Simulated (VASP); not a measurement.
# HfPt3 (Pm-3m) in VASP: a series of runs

The runs below take HfPt3 through single point, relaxation of cell and atoms, with PBEsol.

All numbers are computed with VASP 6.6.1; they aren't measurements. Logs are shortened: lines on timing, memory, paths and dates and some standing lists are left out, and cuts for length are marked.

### Step 1. The cell of the first run

The structure is cubic, space group Pm-3m (No. 221). The conventional cell has a = 3.976 Å, b = 3.976 Å, c = 3.976 Å, α = 90.00°, β = 90.00°, γ = 90.00°. Within 3.7 Å of Hf (site symmetry m-3m) lie 12 Pt at 2.81 Å. Within 3.7 Å of Pt (site symmetry 4/mmm) lie 4 Hf at 2.81 Å and 8 Pt at 2.81 Å.

### Step 2. Single point, PBEsol

Contents of INCAR:

```
SYSTEM = HfPt3
PREC = Accurate
ENCUT = 500
EDIFF = 1E-6
ISMEAR = -1
SIGMA = 0.1
LREAL = .FALSE.
LASPH = .TRUE.
NELM = 120
ALGO = Normal
ISIF = 2
LWAVE = .FALSE.
LCHARG = .FALSE.
GGA = PS
NBANDS = 28
GGA_COMPAT = .FALSE.
```

Contents of KPOINTS:

```
regular mesh
0
G
  7 7 7
  0 0 0
```

Contents of POSCAR:

```
HfPt3
1.0
    3.9755428858      0.0000000000      0.0000000000
    0.0000000000      3.9755428858      0.0000000000
    0.0000000000      0.0000000000      3.9755428858
Hf Pt
1 3
Direct
    0.0000000000      0.0000000000      0.0000000000
    0.5000000000      0.5000000000      0.0000000000
    0.0000000000      0.5000000000      0.5000000000
    0.5000000000      0.0000000000      0.5000000000
```

Potentials or basis: VASP PAW PBE potentials, release 64 (Hf_pv, Pt).

On the command line:

```
> cat potpaw_PBE.64/Hf_pv/POTCAR potpaw_PBE.64/Pt/POTCAR > POTCAR
> mpirun -np 1 vasp_std > vasp.out
```

OUTCAR:

```text
SYSTEM = HfPt3
   PREC = Accurate
   ENCUT = 500
   EDIFF = 1E-6
   ISMEAR = -1
   LREAL = .FALSE.
   LASPH = .TRUE.
   NELM = 120
   ISIF = 2
   GGA = PS

 ion  position               nearest neighbor table
   1  0.000  0.000  0.000-   2 2.81   3 2.81   4 2.81   3 2.81   4 2.81   2 2.81   3 2.81   3 2.81
                             2 2.81   4 2.81   4 2.81   2 2.81
   2  0.500  0.500  0.000-   1 2.81   3 2.81   4 2.81   3 2.81   4 2.81   1 2.81   4 2.81   4 2.81
                             1 2.81   3 2.81   3 2.81   1 2.81
   3  0.000  0.500  0.500-   1 2.81   2 2.81   4 2.81   1 2.81   2 2.81   1 2.81   4 2.81   1 2.81
                             2 2.81   4 2.81   2 2.81   4 2.81
   4  0.500  0.000  0.500-   1 2.81   2 2.81   3 2.81   1 2.81   2 2.81   2 2.81   3 2.81   2 2.81
                             1 2.81   3 2.81   1 2.81   3 2.81

  LATTYP: Found a simple cubic cell.
 ALAT       =     3.9755428858

  Lattice vectors:

 A1 = (   3.9755428858,   0.0000000000,   0.0000000000)
 A2 = (   0.0000000000,   3.9755428858,   0.0000000000)
 A3 = (   0.0000000000,   0.0000000000,   3.9755428858)

Analysis of symmetry for initial positions (statically):
=====================================================================
 Subroutine PRICEL returns:
 Original cell was already a primitive cell.

 Routine SETGRP: Setting up the symmetry group for a
 simple cubic supercell.

 Subroutine GETGRP returns: Found 48 space group operations
 (whereof 48 operations were pure point group operations)
 out of a pool of 48 trial point group operations.

The static configuration has the point symmetry O_h .

Analysis of symmetry for dynamics (positions and initial velocities):
=====================================================================
 Subroutine PRICEL returns:
 Original cell was already a primitive cell.

 Routine SETGRP: Setting up the symmetry group for a
 simple cubic supercell.

 Subroutine GETGRP returns: Found 48 space group operations
 (whereof 48 operations were pure point group operations)
 out of a pool of 48 trial point group operations.

The dynamic configuration has the point symmetry O_h .

 Subroutine INISYM returns: Found 48 space group operations
 (whereof 48 operations are pure point group operations),
 and found     1 'primitive' translations

----------------------------------------------------------------------------------------

                                     Primitive cell

  volume of cell :      62.8332

  direct lattice vectors                    reciprocal lattice vectors
     3.975542886  0.000000000  0.000000000     0.251537973  0.000000000  0.000000000
     0.000000000  3.975542886  0.000000000     0.000000000  0.251537973  0.000000000
     0.000000000  0.000000000  3.975542886     0.000000000  0.000000000  0.251537973

  length of vectors
     3.975542886  3.975542886  3.975542886     0.251537973  0.251537973  0.251537973

  position of ions in fractional coordinates (direct lattice)
     0.000000000  0.000000000  0.000000000
     0.500000000  0.500000000  0.000000000
     0.000000000  0.500000000  0.500000000
     0.500000000  0.000000000  0.500000000

  ion indices of the primitive-cell ions
   primitive index   ion index
                 1           1
                 2           2
                 3           3
                 4           4

----------------------------------------------------------------------------------------

 KPOINTS: regular mesh

Automatic generation of k-mesh.
 Grid dimensions read from file:
 generate k-points for:    7    7    7

 Generating k-lattice:

  Cartesian coordinates                     Fractional coordinates (reciprocal lattice)
     0.035933996  0.000000000  0.000000000     0.142857143  0.000000000  0.000000000
     0.000000000  0.035933996  0.000000000     0.000000000  0.142857143  0.000000000
     0.000000000  0.000000000  0.035933996     0.000000000  0.000000000  0.142857143

  Length of vectors
     0.035933996  0.035933996  0.035933996

  Shift w.r.t. Gamma in fractional coordinates (k-lattice)
     0.000000000  0.000000000  0.000000000

 Subroutine IBZKPT returns following result:
 ===========================================

 Found     20 irreducible k-points:

 Following reciprocal coordinates:
            Coordinates               Weight
  0.000000  0.000000  0.000000      1.000000
  0.142857  0.000000  0.000000      6.000000
  0.285714  0.000000  0.000000      6.000000
  0.428571  0.000000  0.000000      6.000000
  0.142857  0.142857  0.000000     12.000000
  0.285714  0.142857  0.000000     24.000000
[... 12 lines left out ...]
  0.428571  0.428571  0.285714     24.000000
  0.428571  0.428571  0.428571      8.000000
   k-points           NKPTS =     20   k-points in BZ     NKDIM =     20   number of bands    NBANDS=     28
   number of dos      NEDOS =    301   number of ions     NIONS =      4
   total plane-waves  NPLWV =  27000
   dimension x,y,z NGX =    30 NGY =   30 NGZ =   30
   dimension x,y,z NGXF=    60 NGYF=   60 NGZF=   60
   ions per type =               1   3
   NGX,Y,Z   is equivalent  to a cutoff of  12.55, 12.55, 12.55 a.u.
   NGXF,Y,Z  is equivalent  to a cutoff of  25.09, 25.09, 25.09 a.u.
 SYSTEM =  HfPt3
   PREC   = accura    normal or accurate (medium, high low for compatibility)
   ISTART =      0    job   : 0-new  1-cont  2-samecut
   ICHARG =      2    charge: 1-file 2-atom 10-const
   ISPIN  =      1    spin polarized calculation?
   LNONCOLLINEAR =      F non collinear calculations
   LSORBIT =      F    spin-orbit coupling
   LASPH  =      T    aspherical Exc in radial PAW
   ENCUT  =  500.0 eV  36.75 Ry    6.06 a.u.   7.25  7.25  7.25*2*pi/ulx,y,z
   NELM   =    120;   NELMIN=  2; NELMDL= -5     # of ELM steps
   EDIFF  = 0.1E-05   stopping-criterion for ELM
   LREAL  =      F    real-space projection
   EDIFFG = 0.1E-04   stopping-criterion for IOM
   NSW    =      0    number of steps for IOM
   IBRION =     -1    ionic relax: 0-MD 1-quasi-New 2-CG
   NFREE  =      0    steps in history (QN), initial steepest desc. (CG)
   ISIF   =      2    stress and relaxation
   ISYM   =      2    0-nonsym 1-usesym 2-fastsym
   POTIM  = 0.5000    time-step for ionic-motion
   TEBEG  =    0.0;   TEEND  =   0.0 temperature during run
   PSTRESS=    0.0 pullay stress
   NELECT =      40.0000    total number of electrons
   NUPDOWN=      -1.0000    fix difference up-down
   EMIN   =  10.00;   EMAX   =-10.00  energy-range for DOS
   EFERMI =   0.00;   METHOD = LEGACY
   ISMEAR =    -1;   SIGMA  =   0.10  broadening in eV -4-tet -1-fermi 0-gaus
   EFERMI_NEDOS =   21; number of points for ismear=-14 and -15
   IALGO  =     38    algorithm
   IMIX   =      4    mixing-type and parameters
     AMIX     =   0.40;   BMIX     =  1.00
     AMIX_MAG =   1.60;   BMIX_MAG =  1.00
  volume/ion in A,a.u.               =      15.71       106.00
  Fermi-wavevector in a.u.,A,eV,Ry     =   1.408310  2.661321 26.984954  1.983338
  Thomas-Fermi vector in A             =   2.530481
   LORBIT       =      0    0 simple, 1 ext, 2 COOP (PROOUT), +10 PAW based schemes
   GGA     = PS    functional components
   LHFCALC =     F    Hartree Fock is set to
   AEXX    =    0.0000 exact exchange contribution
   IVDW    =     0    specifies the selected vdW correction
   LEPSILON=     F    determine dielectric tensor
   LRPA    =     F    only Hartree local field effects (RPA)
 non-spin polarized calculation
  energy-cutoff  :      500.00
  volume of cell :       62.83
 maximum number of plane-waves:      1608
 NGX is ok and might be reduce to    30
   NGX = 15   NGY = 15   NGZ = 15

 number of electron      40.0000004 magnetization

 Free energy of the ion-electron system (eV)
  ---------------------------------------------------
  ext. energy  EPLUGINS =         0.00000000
  ---------------------------------------------------
  free energy    TOTEN  =       -35.84977059 eV

  energy without entropy =      -35.83726605  energy(sigma->0) =      -35.84351832

 E-fermi :  10.6407     XC(G=0): -13.3245

 val. band max:       10.6110592971   @ k =   0.1429   0.0000   0.0000
 cond. band min:      10.7450784728   @ k =   0.4286   0.4286   0.4286
 fundamental gap:      0.1340191757
 Fermi energy:        10.6406624148

 k-point     1 :       0.0000    0.0000    0.0000
  band No.  band energies     occupation
      1     -20.9508      2.00000
      2     -20.9508      2.00000
      3     -20.9508      2.00000
      4       0.0689      2.00000
      5       3.1480      2.00000
      6       3.1480      2.00000
[... 20 lines left out ...]
     27      15.2548      0.00000
     28      20.0418      0.00000

 k-point     2 :       0.1429    0.0000    0.0000
  band No.  band energies     occupation
      1     -20.9640      2.00000
      2     -20.9526      2.00000
      3     -20.9526      2.00000
      4       0.3538      2.00000
      5       3.2762      2.00000
      6       3.3689      2.00000
[... 20 lines left out ...]
     27      15.4864      0.00000
     28      18.0867      0.00000

 k-point     3 :       0.2857    0.0000    0.0000
  band No.  band energies     occupation
      1     -20.9937      2.00000
      2     -20.9568      2.00000
      3     -20.9568      2.00000
      4       1.1624      2.00000
      5       3.4927      2.00000
      6       3.9099      2.00000
[... 20 lines left out ...]
     27      16.6997      0.00000
     28      16.7969      0.00000

 k-point     4 :       0.4286    0.0000    0.0000
  band No.  band energies     occupation
      1     -21.0172      2.00000
      2     -20.9601      2.00000
      3     -20.9601      2.00000
      4       2.3048      2.00000
      5       3.3268      2.00000
      6       4.3862      2.00000
[... 454 lines left out ...]
     27      15.9947      0.00000
     28      17.4019      0.00000

 k-point    19 :       0.4286    0.4286    0.2857
  band No.  band energies     occupation
      1     -20.9931      2.00000
      2     -20.9894      2.00000
      3     -20.9778      2.00000
      4       3.1081      2.00000
      5       3.4248      2.00000
      6       3.5254      2.00000
[... 20 lines left out ...]
     27      15.2605      0.00000
     28      17.9938      0.00000

 k-point    20 :       0.4286    0.4286    0.4286
  band No.  band energies     occupation
      1     -20.9873      2.00000
      2     -20.9835      2.00000
      3     -20.9835      2.00000
      4       2.9489      2.00000
      5       3.1007      2.00000
      6       3.1007      2.00000
[... 20 lines left out ...]
     27      14.5430      0.00000
     28      18.3781      0.00000

------------------------ aborting loop because EDIFF is reached ----------------------------------------

  FORCE on cell =-STRESS in cart. coord.  units (eV):
  Direction    XX          YY          ZZ          XY          YZ          ZX
  --------------------------------------------------------------------------------------
  -------------------------------------------------------------------------------------
  Total        0.3391963      0.3391963      0.3391963      0.0000000      0.0000000     -0.0000000
  in kB        8.6491281      8.6491281      8.6491281      0.0000000      0.0000000     -0.0000000
  external PRESSURE =       8.6491281 kB  Pullay stress =       0.0000000 kB

 VOLUME and BASIS-vectors are now :
 -----------------------------------------------------------------------------
  energy-cutoff  :      500.00
  volume of cell :       62.83
      direct lattice vectors                 reciprocal lattice vectors
     3.975542886  0.000000000  0.000000000     0.251537973  0.000000000  0.000000000
     0.000000000  3.975542886  0.000000000     0.000000000  0.251537973  0.000000000
     0.000000000  0.000000000  3.975542886     0.000000000  0.000000000  0.251537973

 POSITION                                       TOTAL-FORCE (eV/Angst)
 -----------------------------------------------------------------------------------
      0.00000      0.00000      0.00000         0.000000      0.000000      0.000000
      1.98777      1.98777      0.00000         0.000000      0.000000      0.000000
      0.00000      1.98777      1.98777         0.000000      0.000000      0.000000
      1.98777      0.00000      1.98777         0.000000      0.000000      0.000000
 -----------------------------------------------------------------------------------
    total drift:                                0.000000      0.000000     -0.000000

  FREE ENERGIE OF THE ION-ELECTRON SYSTEM (eV)
  ---------------------------------------------------
  free  energy   TOTEN  =       -35.8497705872 eV

  energy  without entropy=      -35.8372660541  energy(sigma->0) =      -35.84351832
```

Run time: 37 s. Hardware: 1 thread of Intel Xeon (Emerald Rapids), shared host; peak memory 0.18 GiB.

What came out:

```yaml
Free_energy: -35.8498 eV
Pressure: 0.9 GPa
Band_gap_on_the_k_mesh: zero (bands 20 and 21 overlap by 1.30 eV)
```

Levels at points of the mesh, in eV from the Fermi level:
```tsv
k point	band 18	band 19	band 20	band 21	band 22	band 23
(0.00, 0.00, 0.00)	-0.41	-0.41	1.41	1.41	1.41	2.61
```

Caveat: the PAW data sets were made with another functional, which shifts forces and pressure a little; spin-orbit coupling is left out, which moves the levels of the heavy elements.

### Step 3. Relaxation of cell and atoms, PBEsol, target pressure 5 GPa, at which the enthalpy is minimised

This run uses another cell than the first one, of 16.03 Å³/atom.

Contents of INCAR:

```
SYSTEM = HfPt3
ALGO = Normal ; EDIFF = 1E-7
EDIFFG = -0.01 ; ENCUT = 500
GGA = PS ; GGA_COMPAT = .FALSE.
IBRION = 2 ; ISIF = 3
ISMEAR = -1 ; LASPH = .TRUE.
LCHARG = .FALSE. ; LREAL = .FALSE.
LWAVE = .FALSE. ; NELM = 120
NELMIN = 4 ; NSW = 80
PREC = Accurate ; PSTRESS = 50.0
SIGMA = 0.1
```

Contents of KPOINTS:

```
k-points
0
G
  7 7 7
  0 0 0
```

Contents of POSCAR:

```
HfPt3
1.0
    4.0024500000      0.0000000000      0.0000000000
    0.0000000000      4.0024500000      0.0000000000
    0.0000000000      0.0000000000      4.0024500000
Hf Pt
1 3
Direct
    0.0000000000      0.0000000000      0.0000000000
    0.5000000000      0.5000000000      0.0000000000
    0.0000000000      0.5000000000      0.5000000000
    0.5000000000      0.0000000000      0.5000000000
```

Potentials or basis: VASP PAW PBE potentials, release 64 (Hf_pv, Pt).

On the command line:

```
> cat potpaw_PBE.64/Hf_pv/POTCAR potpaw_PBE.64/Pt/POTCAR > POTCAR
> mpirun -np 1 vasp_std > vasp.out
```

Wall time 3.4 min (1 thread of Intel Xeon 8481C, shared host); peak memory 0.19 GiB.

The run converged. Its results:

```yaml
Free_energy: -35.8341 eV
Relaxed_volume: 15.48 Å³/atom
Relaxed_cell: a = 3.956 Å, b = 3.956 Å, c = 3.956 Å, α = 90.00°, β = 90.00°, γ = 90.00°
Space_group_after_relaxing_to_0.1_Å: Pm-3m (No. 221)
Energy_change_on_relaxing_the_run_minimises_the_enthalpy: +0.6 meV/atom
Ionic_steps: 4
Pressure_after_relaxing: 4.9 GPa
Band_gap_on_the_k_mesh: zero (bands 20 and 21 overlap by 1.30 eV)
```

Step by step:
| step | energy change (eV) | largest force (eV/Å) | pressure (GPa) | volume (Å³) |
| --- | --- | --- | --- | --- |
| 1 | 0.0000 | 0.0000 | -4.24 | 64.12 |
| 2 | 0.8190 | 0.0000 | 42.20 | 55.91 |
| 3 | 0.0003 | 0.0000 | 4.60 | 61.99 |
| 4 | 0.0025 | 0.0000 | 4.94 | 61.91 |

Final structure:
```xyz
4
Lattice="3.9560 0.0000 0.0000 0.0000 3.9560 0.0000 0.0000 0.0000 3.9560" Properties=species:S:1:pos:R:3 pbc="T T T"
Hf    0.0000    0.0000    0.0000
Pt    1.9780    1.9780    0.0000
Pt    0.0000    1.9780    1.9780
Pt    1.9780    0.0000    1.9780
```

Levels at points of the mesh, in eV from the Fermi level:
```tsv
k point	band 16	band 17	band 18	band 19	band 20	band 21	band 22	band 23	band 24
(0.00, 0.00, 0.00)	-1.00	-0.40	-0.40	-0.40	1.41	1.41	1.41	2.66	2.66
```

Caveat: the cell is relaxed towards a set pressure, so the run minimises the enthalpy, not the energy; the PAW data sets were made with another functional, which shifts forces and pressure a little; spin-orbit coupling is left out, which moves the levels of the heavy elements.

The gap in the log of VASP goes by the Fermi energy; the results here count the filled bands.